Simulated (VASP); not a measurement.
Q: What does VASP with LDA (Ceperley-Alder, Perdew-Zunger), VASP's LDA PAW potentials (set 64) give for Li (bcc)?

A: 
```json
{
 "space_group": "Im-3m (229)",
 "cell": "a = 3.3533 Å, b = 3.3533 Å, c = 3.3533 Å, α = 90.00°, β = 90.00°, γ = 90.00°",
 "volume_per_atom": "18.85 Å³/atom",
 "band gap (over mesh and band path)": "none (metal, semimetal or under 0.01 eV)",
 "density": "0.61 g/cm³"
}
```
Measured: a 3.449 Å at 0 K (computed value off by -2.8 %), as given by Gábor I. Csonka et al., Physical Review B (2009), arXiv:0903.4037 [low-temperature or extrapolated to 0 K; zero-point anharmonic expansion removed].

The compound is Li in the bcc structure. It was relaxed first, which changed the volume by -11 %. Symmetry was kept, so distortions that lower it aren't found.
